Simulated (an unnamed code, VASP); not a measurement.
# MnF2 in two plane-wave programs, part 2 of 3

Wanted: the spread between two codes on one cell, functional and k mesh. The cell is taken from a series of VASP runs on this material, whose earlier steps may have relaxed, scaled or displaced it; both programs get it as it stands.

VASP 6.6.1 and the unnamed code.

So far. Step 2 (unnamed code: single point, PBE, DFT+U): The run ends at a pressure of 5.42 GPa, with forces up to 0.074 eV/Å.

## (3) VASP: single point, PBE, DFT+U

Level of this step: PBE, DFT+U (Mn d 4 eV), spin-polarised from an antiferromagnetic start; plane waves and PAW (Mn_pv, F) (VASP).

The same cell, functional, mesh and smearing now go to VASP, with its own data sets and cutoff.

Lines of VASP's logs that name or quote its potential files are left out.

The input, INCAR:

```
SYSTEM = MnF2
PREC = Accurate
ENCUT = 480
EDIFF = 1E-06
NELM = 150
ISMEAR = -1
SIGMA = 0.02
LREAL = .FALSE.
ALGO = Normal
GGA = PE
NBANDS = 36
ISPIN = 2
MAGMOM = 4.5 -4.5 0 0 0 0
LDAU = .TRUE.
LDAUTYPE = 2
LDAUL = 2 -1
LDAUU = 4 0
LDAUJ = 0 0
LDAUPRINT = 1
LASPH = .TRUE.
LMAXMIX = 4
LORBIT = 11
LWAVE = .FALSE.
LCHARG = .TRUE.
KPAR = 4
AMIX = 0.2
BMIX = 1E-04
AMIX_MAG = 0.8
BMIX_MAG = 1E-04
```

The input, POSCAR:

```
MnF2
1.0
    4.8738000000      0.0000000000      0.0000000000
    0.0000000000      4.8738000000      0.0000000000
    0.0000000000      0.0000000000      3.3107000000
Mn F
2 4
Direct
    0.0000000000      0.0000000000      0.0000000000
    0.5000000000      0.5000000000      0.5000000000
    0.3053000000      0.3053000000      0.0000000000
    0.1947000000      0.8053000000      0.5000000000
    0.6947000000      0.6947000000      0.0000000000
    0.8053000000      0.1947000000      0.5000000000
```

The input, KPOINTS:

```
Automatic mesh
0
Gamma
6 6 10
0 0 0
```

Potentials, in the order of the species: Mn_pv and F (PBE family, release 64).

Started as:

```bash
> mpirun -np 4 vasp_std
```

Numbers of over 12 decimals in the logs are rounded to 6 here.

The log of the run:

```text
[banner, memory and clock lines left out]
running    4 mpi-ranks, on    1 nodes
 distrk:  each k-point on    1 cores,    4 groups
 distr:  one band on    1 cores,    1 groups

 POSCAR found type information on POSCAR MnF
 POSCAR found :  2 types and       6 ions
 LDA part: xc-table for (Slater+PW92), standard interpolation
 POSCAR, INCAR and KPOINTS ok, starting setup
 FFT: planning ... GRIDC
 FFT: planning ... GRID_SOFT
 FFT: planning ... GRID
 WAVECAR not read
 entering main loop
       N       E                     dE             d eps       ncg     rms          rms(c)
DAV:   1     0.678805562387E+03    0.67881E+03   -0.29727E+04  8896   0.161E+03
DAV:   2     0.253415571591E+02   -0.65346E+03   -0.62055E+03  9352   0.485E+02
DAV:   3    -0.370867092756E+02   -0.62428E+02   -0.61821E+02  9440   0.163E+02
DAV:   4    -0.382553632721E+02   -0.11687E+01   -0.11666E+01  9544   0.244E+01
DAV:   5    -0.382703130158E+02   -0.14950E-01   -0.14949E-01  9236   0.292E+00    0.213E+01
DAV:   6    -0.384043706480E+02   -0.13406E+00   -0.65525E+00 10060   0.194E+01    0.171E+01
DAV:   7    -0.378341595550E+02    0.57021E+00   -0.49315E+00 10480   0.170E+01    0.139E+01
DAV:   8    -0.376032475446E+02    0.23091E+00   -0.13912E+00  9452   0.161E+01    0.566E+00
DAV:   9    -0.378377150626E+02   -0.23447E+00   -0.32887E-01  9684   0.815E+00    0.268E+00
DAV:  10    -0.378465189648E+02   -0.88039E-02   -0.12447E-01  9428   0.231E+00    0.103E+00
DAV:  11    -0.378473925227E+02   -0.87356E-03   -0.13327E-02  9144   0.134E+00    0.376E-01
DAV:  12    -0.378480239835E+02   -0.63146E-03   -0.12585E-02  9000   0.737E-01    0.256E-01
DAV:  13    -0.378476976475E+02    0.32634E-03   -0.95835E-04  9088   0.286E-01    0.209E-01
DAV:  14    -0.378472954926E+02    0.40215E-03   -0.14093E-03  9120   0.221E-01    0.499E-02
DAV:  15    -0.378472830803E+02    0.12412E-04   -0.22983E-04  9472   0.893E-02    0.144E-02
DAV:  16    -0.378472831910E+02   -0.11071E-06   -0.48646E-06  9028   0.179E-02
   1 F= -.37847283E+02 E0= -.37847283E+02  d E =-.126226E-12  mag=     0.0000
```

From OUTCAR (step 3):

```text
ion  position               nearest neighbor table
   1  0.000  0.000  0.000-   3 2.10   5 2.10   4 2.13   6 2.13   4 2.13   6 2.13
   2  0.500  0.500  0.500-   4 2.10   6 2.10   5 2.13   3 2.13   3 2.13   5 2.13
   3  0.305  0.305  0.000-   1 2.10   2 2.13   2 2.13
   4  0.195  0.805  0.500-   2 2.10   1 2.13   1 2.13
   5  0.695  0.695  0.000-   1 2.10   2 2.13   2 2.13
   6  0.805  0.195  0.500-   2 2.10   1 2.13   1 2.13

  LATTYP: Found a simple tetragonal cell.
 ALAT       =     4.8738000000
 C/A-ratio  =     0.6792851574

 Subroutine GETGRP returns: Found 16 space group operations
 (whereof  8 operations were pure point group operations)

The static configuration has the point symmetry D_2h.
 The point group associated with its full space group is D_4h.

 Found     60 irreducible k-points:

   k-points           NKPTS =     60   k-points in BZ     NKDIM =     60   number of bands    NBANDS=     36

   dimension x,y,z NGX =    36 NGY =   36 NGZ =   24
   dimension x,y,z NGXF=    72 NGYF=   72 NGZF=   48

   ENCUT  =  480.0 eV  35.28 Ry    5.94 a.u.   8.71  8.71  5.91*2*pi/ulx,y,z

   NELECT =      54.0000    total number of electrons

 k-points in reciprocal lattice and weights: Automatic mesh
   0.00000000  0.00000000  0.00000000       0.003
   0.16666667  0.00000000  0.00000000       0.011
   0.33333333  0.00000000  0.00000000       0.011
   0.50000000  0.00000000  0.00000000       0.006
   0.16666667  0.16666667  0.00000000       0.011
   0.33333333  0.16666667  0.00000000       0.022
   0.50000000  0.16666667  0.00000000       0.011
   0.33333333  0.33333333  0.00000000       0.011
   0.50000000  0.33333333  0.00000000       0.011
[...]
0.50000000  0.33333333  0.50000000       0.011
   0.50000000  0.50000000  0.50000000       0.003

atom =   1  type =  1  l = 2

 onsite density matrix

spin component  1

  0.9704  0.0000 -0.0189  0.0000 -0.0000
  0.0000  0.9651  0.0000 -0.0167  0.0000
 -0.0189  0.0000  0.9595  0.0000  0.0000
  0.0000 -0.0167  0.0000  0.9651  0.0000
 -0.0000  0.0000  0.0000  0.0000  0.9485

spin component  2

  0.0451  0.0000 -0.0252  0.0000 -0.0000
  0.0000  0.0371  0.0000 -0.0216  0.0000
 -0.0252  0.0000  0.0317  0.0000 -0.0000
  0.0000 -0.0216  0.0000  0.0371  0.0000
 -0.0000  0.0000 -0.0000  0.0000  0.0135

 occupancies and eigenvectors

  o =  0.0123  v =  0.0000  0.0000  0.0000  0.0000  0.0000 -0.6089  0.0000 -0.7933  0.0000 -0.0000      0.0000  0.0000  0.0000  0.0000  0.0000  0.0000  0.0000  0.0000  0.0000  0.0000
[...]
o =  0.0135  v = -0.0000 -0.0000  0.0000  0.0000 -1.0000  0.0000  0.0000  0.0000  0.0000  0.0000      0.0000  0.0000  0.0000  0.0000  0.0000  0.0000  0.0000  0.0000  0.0000  0.0000
  o =  0.0156  v =  0.0000 -0.7071  0.0000  0.7071  0.0000  0.0000  0.0000  0.0000  0.0000  0.0000      0.0000  0.0000  0.0000  0.0000  0.0000  0.0000  0.0000  0.0000  0.0000  0.0000
  o =  0.0587  v =  0.0000 -0.7071  0.0000 -0.7071  0.0000  0.0000  0.0000  0.0000  0.0000  0.0000      0.0000  0.0000  0.0000  0.0000  0.0000  0.0000  0.0000  0.0000  0.0000  0.0000
  o =  0.0645  v = -0.7933  0.0000 -0.6089  0.0000  0.0000  0.0000  0.0000  0.0000  0.0000  0.0000      0.0000  0.0000  0.0000  0.0000  0.0000  0.0000  0.0000  0.0000  0.0000  0.0000
  o =  0.9453  v =  0.0000  0.0000  0.0000  0.0000  0.0000 -0.6020  0.0000  0.7985  0.0000 -0.0000      0.0000  0.0000  0.0000  0.0000  0.0000  0.0000  0.0000  0.0000  0.0000  0.0000
  o =  0.9485  v =  0.0000  0.0000  0.0000  0.0000  0.0000  0.0000  0.7071  0.0000 -0.7071 -0.0000      0.0000  0.0000  0.0000  0.0000  0.0000  0.0000  0.0000  0.0000  0.0000  0.0000
  o =  0.9485  v =  0.0000  0.0000  0.0000  0.0000  0.0000  0.0000  0.0000  0.0000  0.0000  1.0000      0.0000  0.0000  0.0000  0.0000  0.0000  0.0000  0.0000  0.0000  0.0000  0.0000
  o =  0.9818  v =  0.0000  0.0000  0.0000  0.0000  0.0000  0.0000 -0.7071  0.0000 -0.7071  0.0000      0.0000  0.0000  0.0000  0.0000  0.0000  0.0000  0.0000  0.0000  0.0000  0.0000
  o =  0.9846  v =  0.0000  0.0000  0.0000  0.0000  0.0000 -0.7985  0.0000 -0.6020  0.0000  0.0000      0.0000  0.0000  0.0000  0.0000  0.0000  0.0000  0.0000  0.0000  0.0000  0.0000

 average (electrostatic) potential at core
       1 -70.9220       2 -70.9220       3 -77.0188       4 -77.0188       5 -77.0188
       6 -77.0188

 E-fermi :   1.9791

 spin component 1
 k-point     1 :       0.0000    0.0000    0.0000
  band No.  band energies     occupation
    ...
     23      -0.4757      1.00000
     24      -0.3013      1.00000
     25      -0.0240      1.00000
     26       0.9773      1.00000
     27       1.4062      1.00000
     28       5.0064      0.00000
     29       6.9722      0.00000
     30       7.5653      0.00000
     31       7.6264      0.00000
     32       8.3567      0.00000
    ...

 k-point     2 :       0.1667    0.0000    0.0000
  band No.  band energies     occupation
    ...
     23      -0.4530      1.00000
     24      -0.2859      1.00000
     25      -0.0011      1.00000
     26       1.0623      1.00000
     27       1.4156      1.00000
     28       5.3272      0.00000
     29       6.9886      0.00000
     30       7.5603      0.00000
     31       7.6172      0.00000
     32       8.3223      0.00000
    ...

 k-point     3 :       0.3333    0.0000    0.0000
  band No.  band energies     occupation
    ...
     23      -0.4180      1.00000
     24      -0.2587      1.00000
     25       0.0321      1.00000
     26       1.2158      1.00000
     27       1.4343      1.00000
     28       6.1429      0.00000
     29       7.0226      0.00000
     30       7.5497      0.00000
     31       7.5986      0.00000
     32       8.2039      0.00000
    ...

 k-point     4 :       0.5000    0.0000    0.0000
  band No.  band energies     occupation
    ...
     23      -0.4033      1.00000
     24      -0.2466      1.00000
     25       0.0453      1.00000
     26       1.2864      1.00000
     27       1.4436      1.00000
     28       6.9152      0.00000
     29       7.0807      0.00000
     30       7.5441      0.00000
     31       7.5893      0.00000
     32       7.6293      0.00000
    ...

 k-point     5 :       0.1667    0.1667    0.0000
  band No.  band energies     occupation
    ...
     23      -0.4468      1.00000
     24      -0.2569      1.00000
     25       0.0218      1.00000
     26       1.1786      1.00000
     27       1.4048      1.00000
     28       5.6390      0.00000
     29       6.9885      0.00000
     30       7.5625      0.00000
     31       7.6242      0.00000
     32       8.1851      0.00000
    ...

 k-point     6 :       0.3333    0.1667    0.0000
  band No.  band energies     occupation
    ...
     23      -0.4294      1.00000
     24      -0.2429      1.00000
     25       0.0691      1.00000
     26       1.2176      1.00000
     27       1.4134      1.00000
     28       6.4098      0.00000
     29       6.9995      0.00000
     30       7.5591      0.00000
     31       7.6140      0.00000
     32       8.0105      0.00000
    ...

  Total        1.6889673      1.6889673      1.9433796      0.0000000      0.0000000      0.0000000
  in kB       34.4093597     34.4093597     39.5925049      0.0000000      0.0000000      0.0000000
  external PRESSURE =      36.1370748 kB  Pullay stress =       0.0000000 kB

  energy-cutoff  :      480.00
  volume of cell :       78.64
      direct lattice vectors                 reciprocal lattice vectors
     4.873800000  0.000000000  0.000000000     0.205178711  0.000000000  0.000000000
     0.000000000  4.873800000  0.000000000     0.000000000  0.205178711  0.000000000
     0.000000000  0.000000000  3.310700000     0.000000000  0.000000000  0.302050926

 POSITION                                       TOTAL-FORCE (eV/Angst)
 -----------------------------------------------------------------------------------
      0.00000      0.00000      0.00000         0.000000      0.000000      0.000000
      2.43690      2.43690      1.65535         0.000000      0.000000      0.000000
      1.48797      1.48797      0.00000        -0.052079     -0.052079      0.000000
      0.94893      3.92487      1.65535         0.052079     -0.052079      0.000000
      3.38583      3.38583      0.00000         0.052079      0.052079     -0.000000
      3.92487      0.94893      1.65535        -0.052079      0.052079     -0.000000
 -----------------------------------------------------------------------------------
    total drift:                                0.000000      0.000000      0.000000

  FREE ENERGIE OF THE ION-ELECTRON SYSTEM (eV)
  ---------------------------------------------------
  free  energy   TOTEN  =       -37.8472831910 eV

  energy  without entropy=      -37.8472831910  energy(sigma->0) =      -37.84728319

 total charge
# of ion       s       p       d       tot
------------------------------------------
    1        0.163   6.147   4.955  11.265
    2        0.163   6.147   4.955  11.265
    3        1.740   4.380   0.000   6.119
    4        1.740   4.380   0.000   6.119
    5        1.740   4.380   0.000   6.119
    6        1.740   4.380   0.000   6.119
--------------------------------------------------
tot          7.286  29.812   9.910  47.008

 magnetization (x)
# of ion       s       p       d       tot
------------------------------------------
    1        0.019   0.018   4.634   4.671
    2       -0.019  -0.018  -4.634  -4.671
    3       -0.002  -0.016   0.000  -0.018
    4        0.002   0.016   0.000   0.018
    5       -0.002  -0.016   0.000  -0.018
    6        0.002   0.016   0.000   0.018
--------------------------------------------------
tot         -0.000   0.000   0.000   0.000

[... 3 further parts left out ...]
```

The run ends at a pressure of 3.61 GPa, with forces up to 0.074 eV/Å.

## (4) Differences

Known differences besides the potentials themselves: U acts on the PAW sphere in VASP and on atomic orbitals in the unnamed code, so only states and trends compare; the data sets hold 58 valence electrons in the unnamed code (default PAW (the set named soft_2) files) and 54 in VASP; the cutoff is 420 eV in the unnamed code and 480 eV in VASP; site moments are counted in spheres of each program's own size. Total energies have different zeros and are not compared.

Both answers:

```tsv
quantity	unnamed code	VASP	difference
pressure (GPa)	5.42	3.61	+1.81
pressure without the unnamed code's Pulay correction (GPa)	4.80	3.61	+1.18
gap on the k mesh (eV)	3.650	3.563	+0.087
moment on Mn1 (μB)	4.23	4.67	-0.45
moment on Mn2 (μB)	-4.23	-4.67	+0.45
```

Forces (eV/Å; atoms numbered as in POSCAR):

```tsv
atom	unnamed code x, y, z	VASP x, y, z
Mn1	0.000, 0.000, 0.000	0.000, 0.000, 0.000
Mn2	0.000, 0.000, 0.000	0.000, 0.000, 0.000
F3	-0.053, -0.053, 0.000	-0.052, -0.052, 0.000
F4	0.053, -0.053, 0.000	0.052, -0.052, 0.000
F5	0.053, 0.053, 0.000	0.052, 0.052, 0.000
F6	-0.053, 0.053, 0.000	-0.052, 0.052, 0.000
```

The forces differ by 0.3 meV/Å r.m.s., which is 1.0 % of the r.m.s. force of 0.03 eV/Å (both taken over all components). A gap on the mesh is an upper bound, since the band edges may lie between its points. The unnamed code's pressure holds a Pulay correction of 0.62 GPa; VASP's holds none.

## (5) the unnamed code: single point, PBE, DFT+U, spin-orbit coupling

With cell and atoms fixed, the geometry can't cause a difference; cores, projectors, grids and the points listed under the comparison can.

The cell is taken from a series of VASP runs on this material, whose earlier steps may have relaxed, scaled or displaced it; both programs get it as it stands.

The input, input.yaml:

```yaml
crystal:
  lattice:
    - [4.8738, 0.0, 0.0]
    - [0.0, 4.8738, 0.0]
    - [0.0, 0.0, 3.3107]
  atoms:
    - { symbol: Mn, position: [0.0, 0.0, 0.0], spin: 4.671, spin_axis: [0.0, 0.0, 4.671] }
    - { symbol: Mn, position: [0.5, 0.5, 0.5], spin: 4.671, spin_axis: [0.0, 0.0, -4.671] }
    - { symbol: F, position: [0.3053, 0.3053, 0.0], spin: 0.018, spin_axis: [0.0, 0.0, -0.018] }
    - { symbol: F, position: [0.1947, 0.8053, 0.5], spin: 0.018, spin_axis: [0.0, 0.0, 0.018] }
    - { symbol: F, position: [0.6947, 0.6947, 0.0], spin: 0.018, spin_axis: [0.0, 0.0, -0.018] }
    - { symbol: F, position: [0.8053, 0.1947, 0.5], spin: 0.018, spin_axis: [0.0, 0.0, 0.018] }
hamiltonian:
  xc: pbe
  pseudopotentials: { kind: paw_fr }
  hubbard: { sites: [{ species: Mn, l: d, u_eff: 4.0 }] }
magnetization:
  noncollinear: true
  spin_orbit: true
kpoints:
  mp_grid: { grid: [4, 4, 8] }
scf:
  occupations: { method: fermi_dirac, width: 0.02 }
  n_extra_bands: 10
output:
  forces: true
  stress: true
  eigenvalues: true
```

Started as:

```bash
> dft run input.yaml --threads 4 --pin off --max-ram 9216MiB --backend cpu --events-out ev --progress --plain --runs-dir out
```

The log of the run:

```text
[...]
k-point 1: bands = [... 54 lower, 4.7748, 4.7748, 5.0874, 5.0874, 9.3465, 9.3465, 11.0439, 11.0439, ... 6 higher]
  k-point 2: bands = [... 54 lower, 4.7562, 4.7562, 4.7871, 4.7871, 10.3706, 10.3706, 11.2446, 11.2446, ... 6 higher]
  k-point 29: bands = [... 54 lower, 4.4840, 4.4840, 5.0492, 5.0492, 11.2300, 11.2300, 11.2540, 11.2540, ... 6 higher]
Occupation matrices written to <dir>
[key lines of the parts left out:]
SCF converged after 14 iterations
Magnetization: |M| = 0.0000 μB,  M = (+0.0000, -0.0000, -0.0000) μB
Free energy (F): -11033.408701 eV
Fermi energy:    7.130126 eV
P = ⅓ Tr σ = 5.4191 GPa (54.191 kbar)
```

Run time: 25 s. Hardware: 4 threads of Arm Neoverse V2, shared host; peak memory 1 GiB; 97 s of CPU time.

The run ends at a pressure of 5.42 GPa, with forces up to 0.074 eV/Å.

(Continued in part 3 of 3.)

[Lines on the potential files, build, host, timing and source positions are cut from VASP's logs without a mark.]

[Logs are printed without paths, hosts, clocks, repeated set-up lines and the standing remarks that a program may print on its own settings, such as how far it seeks lower states.]

[Hosts, paths, dates, database ids (printed as entryN), source tags and the programs' standing remarks are cut or masked in the printed files.]
